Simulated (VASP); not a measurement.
**LaSb under changes of volume**

One of the cells (33.604 Å³/atom); the others are scaled copies at fixed shape and fractional positions:

```
La Sb
1.0
     0.00000    3.22700    3.22700
     3.22700    0.00000    3.22700
     3.22700    3.22700    0.00000
La Sb
1 1
Direct
  0.00000 0.00000 0.00000
  0.50000 0.50000 0.50000
```

```yaml
Program: VASP 6.6.1
Functional: PBEsol
Potentials_or_basis: VASP PAW PBE potentials, release 64 (La, Sb)
Cutoff: 520 eV
k_mesh: 6 × 6 × 6
Occupations: fermi-dirac, width 0.05 eV
Spin: no spin polarisation
```

```csv
volume (Å³/atom),energy over the lowest point (meV/atom),pressure (GPa)
32.260,?,?
32.932,2.67,1.2
33.604,0.00,0.0
34.277,2.06,-1.1
34.949,8.48,-2.1
```

Question: What does the run at 32.260 Å³/atom give?

Answer: Energy over the lowest point 10.54 meV/atom; pressure 2.5 GPa.

Worked out: A Birch-Murnaghan fit of order 2 (a polynomial in V^(-2/3)) to the other rows has its minimum at 33.64 Å³/atom with B0 = V·E''(V) = 57 GPa. It gives 10.63 meV/atom at 32.260 Å³/atom, against the run's 10.54, and -dE/dV = 2.6 GPa, against 2.5.

Energies are extrapolated to zero smearing.

Caveats: the PAW data sets were made with another functional, which shifts forces and pressure a little.

Cost: 4 timed runs behind this (PBEsol equation of state; inputs of 2 atoms) took 15 to 23 s of wall time each, on one MPI rank of Intel Xeon Platinum 8488C (Sapphire Rapids). Launch command: `mpirun -np 1 vasp_std > vasp.out`. The hosts were shared with other jobs.
